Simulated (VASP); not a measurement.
# Sr8In4Pd7 (a cell with a defect) in VASP: notebook

Runs on Sr8In4Pd7 (a cell with a defect). Level: PBE. Tasks: single point.

Program: VASP 6.6.1. These are calculated values, not measurements. Logs are shortened: lines on timing, memory, paths and dates and some standing lists are left out, and cuts for length are marked.

## Step 1: Starting point

The cell holds a defect, 19 atoms: a = 5.986 Å, b = 12.002 Å, c = 8.239 Å, α = 78.17°, β = 90.00°, γ = 119.92°.

## Step 2: Single point, PBE

INCAR

```
SYSTEM = Sr8In4Pd7
PREC = Accurate ; ENCUT = 520
EDIFF = 1E-6 ; ISMEAR = 0
SIGMA = 0.1 ; LREAL = Auto
LASPH = .TRUE. ; NELM = 100
ALGO = Fast ; ISIF = 2
LWAVE = .FALSE. ; LCHARG = .TRUE.
GGA = PE ; LELF = .TRUE.
LVHAR = .TRUE. ; NBANDS = 116
```

KPOINTS

```
Automatic mesh
0
G
  3 2 2
  0 0 0
```

POSCAR

```
Sr8In4Pd7
1.0
    0.0000000000      5.9862280000      0.0000000000
   10.4022480000     -5.9862280000      0.0000000000
    1.9484850000      0.0000000000     -8.0051490000
Sr Pd In
8 7 4
Direct
    0.4941093055      0.3499771408      0.6497879053
    0.7828816426      0.1414294627      0.8564662569
    0.5076420148      0.1482357242      0.3545637939
    0.2169233911      0.3551986121      0.1460601171
    0.4884192638      0.8519911157      0.6402497942
    0.7988564250      0.6451633148      0.8494533956
    0.5153312350      0.6475771167      0.3639952236
    0.1953441622      0.8536558737      0.1502843982
    0.2782566496      0.1400195159      0.9986975883
    0.0057639780      0.3658388031      0.5000536530
    0.7303746908      0.3626568224      0.0039573280
    0.9962709720      0.1328287509      0.4980774249
    0.6170351784      0.8087980047      1.0025884590
   -0.0008723332      0.8671878209      0.5041030467
    1.0075969770      0.6338654719      0.4973952390
    0.1076087452     -0.0122971454      0.7670656724
    0.8475699337     -0.0055948639      0.2406306241
    0.1493194657      0.5008296320      0.7555793153
    0.8796150466      0.5064927733      0.2410680925
```

Potentials or basis: VASP PAW PBE potentials, release 64 (Sr_sv, Pd, In_d).

Command:

```console
cat potpaw_PBE.64/Sr_sv/POTCAR potpaw_PBE.64/Pd/POTCAR potpaw_PBE.64/In_d/POTCAR > POTCAR
mpirun -np 1 vasp_std > vasp.out
```

OUTCAR:

```text
SYSTEM = Sr8In4Pd7
   PREC = Accurate
   ENCUT = 520
   EDIFF = 1E-6
   ISMEAR = 0
   LREAL = Auto
   LASPH = .TRUE.
   NELM = 100
   ISIF = 2
   GGA = PE

 ion  position               nearest neighbor table
   1  0.494  0.350  0.650-   9 3.17  10 3.20  15 3.23  11 3.24  10 3.25  12 3.29  18 3.56  18 3.60
                            19 3.64  16 3.67   3 3.79   7 3.80   6 3.81   2 3.84   2 3.86   4 4.44
   2  0.783  0.141  0.856-   9 3.20   9 3.23  12 3.26  11 3.28  10 3.29  17 3.42  16 3.44  13 3.53
                            18 3.63  16 3.66   8 3.82   1 3.84   5 3.84   4 3.86   1 3.86   3 4.45
   3  0.508  0.148  0.355-  12 3.19  14 3.20  11 3.21  12 3.23   9 3.24  10 3.27  17 3.59  19 3.62
                            17 3.65  16 3.70   5 3.79   1 3.79   8 3.83   4 3.84   4 3.86   2 4.45
   4  0.217  0.355  0.146-  11 3.17  10 3.23  11 3.24   9 3.24  12 3.25  18 3.46  19 3.50  19 3.61
                            17 3.65   6 3.83   3 3.84   3 3.86   2 3.86   7 3.88   1 4.44   1 4.47
   5  0.488  0.852  0.640-  13 3.09  14 3.16  12 3.18  15 3.20  14 3.21  16 3.49  17 3.52  18 3.55
                            16 3.65   7 3.73   6 3.77   3 3.79   2 3.84   6 3.93   8 4.40   8 4.56
   6  0.799  0.645  0.849-  13 3.13  11 3.18  15 3.21  14 3.22  19 3.47  16 3.47  18 3.49  18 3.54
                             5 3.77   1 3.81   4 3.83   8 3.83   5 3.93   7 4.35   7 4.58
   7  0.515  0.648  0.364-  13 3.07  15 3.15  10 3.19  14 3.21  15 3.21  18 3.48  17 3.51  19 3.56
                            19 3.61   5 3.73   8 3.74   1 3.80   4 3.88   8 3.98   6 4.35   6 4.58
   8  0.195  0.854  0.150-  13 3.13   9 3.19  14 3.21  15 3.22  16 3.40  17 3.43  13 3.49  19 3.52
                            17 3.55   7 3.74   2 3.82   6 3.83   3 3.83   7 3.98   5 4.40   5 4.56
   9  0.278  0.140  0.999-  11 2.70  16 2.76  17 2.78   1 3.17   8 3.19   2 3.20   2 3.23   3 3.24
                             4 3.24
  10  0.006  0.366  0.500-  12 2.77  19 2.79  18 2.79   7 3.19   1 3.20  15 3.21   4 3.23   1 3.25
                             3 3.27   2 3.29
  11  0.730  0.363  0.004-   9 2.70  19 2.73  18 2.77   4 3.17   6 3.18   3 3.21   1 3.24   4 3.24
                             2 3.28
  12  0.996  0.133  0.498-  10 2.77  16 2.82  17 2.83   5 3.18   3 3.19  14 3.19   3 3.23   4 3.25
                             2 3.26   1 3.29
  13  0.617  0.809  0.003-  16 3.00  17 3.07   7 3.07   5 3.09   8 3.13   6 3.13   8 3.49   2 3.53

  14  0.999  0.867  0.504-  16 2.75  17 2.81  15 2.84   5 3.16  12 3.19   3 3.20   8 3.21   7 3.21
                             5 3.21   6 3.22
  15  0.008  0.634  0.497-  19 2.75  18 2.78  14 2.84   7 3.15   5 3.20  10 3.21   6 3.21   7 3.21
                             8 3.22   1 3.23
  16  0.108  0.988  0.767-  14 2.75   9 2.76  12 2.82  13 3.00   8 3.40   2 3.44   6 3.47   5 3.49
                             5 3.65   2 3.66   1 3.67   3 3.70
  17  0.848  0.994  0.241-   9 2.78  14 2.81  12 2.83  13 3.07   2 3.42   8 3.43   7 3.51   5 3.52
                             8 3.55   3 3.59   4 3.65   3 3.65
  18  0.149  0.501  0.756-  11 2.77  15 2.78  10 2.79   4 3.46   7 3.48   6 3.49   6 3.54   5 3.55
                             1 3.56   1 3.60   2 3.63
  19  0.880  0.506  0.241-  11 2.73  15 2.75  10 2.79   6 3.47   4 3.50   8 3.52   7 3.56   7 3.61
                             4 3.61   3 3.62   1 3.64

  LATTYP: Found a simple monoclinic cell.
 ALAT       =     8.2388715433
 B/A-ratio  =     0.7265834852
 C/A-ratio  =     1.2625816467
 COS(beta)  =    -0.2364990144

  Lattice vectors:

 A1 = (   1.9484850000,   0.0000000000,  -8.0051490000)
 A2 = (   0.0000000000,  -5.9862280000,   0.0000000000)
 A3 = ( -10.4022480000,   0.0000000000,   0.0000000000)

Analysis of symmetry for initial positions (statically):
=====================================================================
 Subroutine PRICEL returns:
 Original cell was already a primitive cell.

 Routine SETGRP: Setting up the symmetry group for a
 simple monoclinic supercell.

 Subroutine GETGRP returns: Found  1 space group operations
 (whereof  1 operations were pure point group operations)
 out of a pool of  4 trial point group operations.

The static configuration has the point symmetry C_1 .

Analysis of symmetry for dynamics (positions and initial velocities):
=====================================================================
 Subroutine PRICEL returns:
 Original cell was already a primitive cell.

 Routine SETGRP: Setting up the symmetry group for a
 simple monoclinic supercell.

 Subroutine GETGRP returns: Found  1 space group operations
 (whereof  1 operations were pure point group operations)
 out of a pool of  4 trial point group operations.

The dynamic configuration has the point symmetry C_1 .

 Subroutine INISYM returns: Found  1 space group operations
 (whereof  1 operations are pure point group operations),
 and found     1 'primitive' translations

[... 97 lines left out ...]
 WARNING: IBZKPT: internal override: KBLOWUP is changed to .FALSE.
      ... skipping the blow-up phase ...

 Subroutine IBZKPT returns following result:
 ===========================================

 Found      8 irreducible k-points:

 Following reciprocal coordinates:
            Coordinates               Weight
  0.000000  0.000000  0.000000      1.000000
  0.333333 -0.000000  0.000000      2.000000
  0.000000  0.500000  0.000000      1.000000
  0.333333  0.500000  0.000000      2.000000
  0.000000  0.000000  0.500000      1.000000
  0.333333 -0.000000  0.500000      2.000000
  0.000000  0.500000  0.500000      1.000000
  0.333333  0.500000  0.500000      2.000000
   k-points           NKPTS =      8   k-points in BZ     NKDIM =      8   number of bands    NBANDS=    116
   number of dos      NEDOS =    301   number of ions     NIONS =     19
   total plane-waves  NPLWV = 276480
   dimension x,y,z NGX =    48 NGY =   90 NGZ =   64
   dimension x,y,z NGXF=    96 NGYF=  180 NGZF=  128
   ions per type =               8   7   4
   NGX,Y,Z   is equivalent  to a cutoff of  13.33, 12.47, 12.91 a.u.
   NGXF,Y,Z  is equivalent  to a cutoff of  26.66, 24.93, 25.83 a.u.
 SYSTEM =  Sr8In4Pd7
   PREC   = accura    normal or accurate (medium, high low for compatibility)
   ISTART =      0    job   : 0-new  1-cont  2-samecut
   ICHARG =      2    charge: 1-file 2-atom 10-const
   ISPIN  =      1    spin polarized calculation?
   LNONCOLLINEAR =      F non collinear calculations
   LSORBIT =      F    spin-orbit coupling
   LASPH  =      T    aspherical Exc in radial PAW
   ENCUT  =  520.0 eV  38.22 Ry    6.18 a.u.  11.13 22.32 15.32*2*pi/ulx,y,z
   NELM   =    100;   NELMIN=  2; NELMDL= -5     # of ELM steps
   EDIFF  = 0.1E-05   stopping-criterion for ELM
   LREAL  =      T    real-space projection
   EDIFFG = 0.1E-04   stopping-criterion for IOM
   NSW    =      0    number of steps for IOM
   IBRION =     -1    ionic relax: 0-MD 1-quasi-New 2-CG
   NFREE  =      0    steps in history (QN), initial steepest desc. (CG)
   ISIF   =      2    stress and relaxation
   ISYM   =      2    0-nonsym 1-usesym 2-fastsym
   POTIM  = 0.5000    time-step for ionic-motion
   TEBEG  =    0.0;   TEEND  =   0.0 temperature during run
   PSTRESS=    0.0 pullay stress
   NELECT =     202.0000    total number of electrons
   NUPDOWN=      -1.0000    fix difference up-down
   EMIN   =  10.00;   EMAX   =-10.00  energy-range for DOS
   EFERMI =   0.00;   METHOD = LEGACY
   ISMEAR =     0;   SIGMA  =   0.10  broadening in eV -4-tet -1-fermi 0-gaus
   EFERMI_NEDOS =   21; number of points for ismear=-14 and -15
   IALGO  =     68    algorithm
   IMIX   =      4    mixing-type and parameters
     AMIX     =   0.40;   BMIX     =  1.00
     AMIX_MAG =   1.60;   BMIX_MAG =  1.00
  volume/ion in A,a.u.               =      26.24       177.05
  Fermi-wavevector in a.u.,A,eV,Ry     =   1.211459  2.289325 19.968353  1.467633
  Thomas-Fermi vector in A             =   2.346974
   LORBIT       =      0    0 simple, 1 ext, 2 COOP (PROOUT), +10 PAW based schemes
   GGA     = PE    functional components
   LHFCALC =     F    Hartree Fock is set to
   AEXX    =    0.0000 exact exchange contribution
   IVDW    =     0    specifies the selected vdW correction
   LEPSILON=     F    determine dielectric tensor
   LRPA    =     F    only Hartree local field effects (RPA)
 non-spin polarized calculation
 RMM-DIIS sequential band-by-band and
 Gauss-broadening in eV      SIGMA  =   0.10
  energy-cutoff  :      520.00
  volume of cell :      498.48
 maximum number of plane-waves:     13443
 NGX is ok and might be reduce to    48
   NGX = 23   NGY = 45   NGZ = 31

 number of electron     202.0000010 magnetization

 Free energy of the ion-electron system (eV)
  ---------------------------------------------------
  ext. energy  EPLUGINS =         0.00000000
  ---------------------------------------------------
  free energy    TOTEN  =       -70.83378452 eV

  energy without entropy =      -70.78515091  energy(sigma->0) =      -70.80946771

 E-fermi :   5.2334     XC(G=0):  -9.9319

 val. band max:        5.2292516604   @ k =   0.3333  -0.0000   0.5000
 cond. band min:       5.2499584975   @ k =   0.0000   0.0000   0.5000
 fundamental gap:      0.0207068371
 Fermi energy:         5.2334352735

 k-point     1 :       0.0000    0.0000    0.0000
  band No.  band energies     occupation
      1     -30.2901      2.00000
      2     -30.2690      2.00000
      3     -30.2168      2.00000
      4     -30.1979      2.00000
      5     -30.1904      2.00000
      6     -30.1641      2.00000
[... 917 lines left out ...]
    112       7.0412      0.00000
    113       7.2265      0.00000
 [bands above 113 left out]

------------------------ aborting loop because EDIFF is reached ----------------------------------------

  FORCE on cell =-STRESS in cart. coord.  units (eV):
  Direction    XX          YY          ZZ          XY          YZ          ZX
  --------------------------------------------------------------------------------------
  -------------------------------------------------------------------------------------
  Total        7.5877708      7.2430157      7.7096920      0.9067950     -0.0770912     -0.5638985
  in kB       24.3879283     23.2798475     24.7797964      2.9145388     -0.2477796     -1.8124315
  external PRESSURE =      24.1491907 kB  Pullay stress =       0.0000000 kB

 VOLUME and BASIS-vectors are now :
 -----------------------------------------------------------------------------
  energy-cutoff  :      520.00
  volume of cell :      498.48
      direct lattice vectors                 reciprocal lattice vectors
     0.000000000  5.986228000  0.000000000     0.096133067  0.167050102  0.023399169
    10.402248000 -5.986228000  0.000000000     0.096133067  0.000000000  0.023399169
     1.948485000  0.000000000 -8.005149000     0.000000000  0.000000000 -0.124919599

 POSITION                                       TOTAL-FORCE (eV/Angst)
 -----------------------------------------------------------------------------------
      4.90665      0.86281     -5.20165        -0.032793     -0.032737     -0.000330
      3.14000      3.83988     -6.85614         0.004332     -0.026064      0.015960
      2.23285      2.15149     -2.83834        -0.019718      0.006893     -0.000481
      3.97946     -0.82775     -1.16923        -0.050306     -0.008981     -0.013728
     10.11014     -2.17642     -5.12529        -0.013219     -0.023591     -0.035901
      8.36630      0.92004     -6.80000        -0.036478     -0.051929     -0.006506
[... 11 lines left out ...]
      6.68199     -2.10422     -6.04853        -0.027079     -0.012234      0.015214
      5.73838      2.23359     -1.92979        -0.041379     -0.059167     -0.010065
 -----------------------------------------------------------------------------------
    total drift:                               -0.018815      0.009169      0.003418

  FREE ENERGIE OF THE ION-ELECTRON SYSTEM (eV)
  ---------------------------------------------------
  free  energy   TOTEN  =       -70.8337845157 eV

  energy  without entropy=      -70.7851509135  energy(sigma->0) =      -70.80946771
```

It took 28 min on 1 thread of AMD EPYC 9R14 (Zen 4), shared host; peak memory 0.77 GiB.

What came out:

```
Free energy            : -70.8338 eV
Pressure               : 2.4 GPa
Largest force          : 0.498 eV/Å
Band gap on the k mesh : none (metal or under the smearing width)
```

Forces in eV/Å, atoms in the order of the input:
```
Sr  -0.033 -0.033  0.000
Sr   0.004 -0.026  0.016
Sr  -0.020  0.007  0.000
Sr  -0.050 -0.009 -0.014
Sr  -0.013 -0.024 -0.036
Sr  -0.036 -0.052 -0.007
Sr  -0.041  0.019  0.010
Sr  -0.029  0.004  0.015
Pd  -0.013 -0.002  0.005
Pd  -0.044 -0.016  0.008
Pd   0.005 -0.011 -0.018
Pd  -0.015  0.001  0.013
Pd   0.438  0.237  0.010
Pd  -0.018 -0.001 -0.004
Pd  -0.002 -0.022  0.011
In  -0.012 -0.002 -0.041
In  -0.052  0.000  0.028
In  -0.027 -0.012  0.015
In  -0.041 -0.059 -0.010
```

Stress tensor (GPa, compression positive):
```
 2.44  0.29 -0.18
 0.29  2.33 -0.02
-0.18 -0.02  2.48
```

Caveat: the k mesh is coarse (spacing up to 0.41 Å⁻¹), so the values aren't converged.

(Part 1 of 2 ends here.)
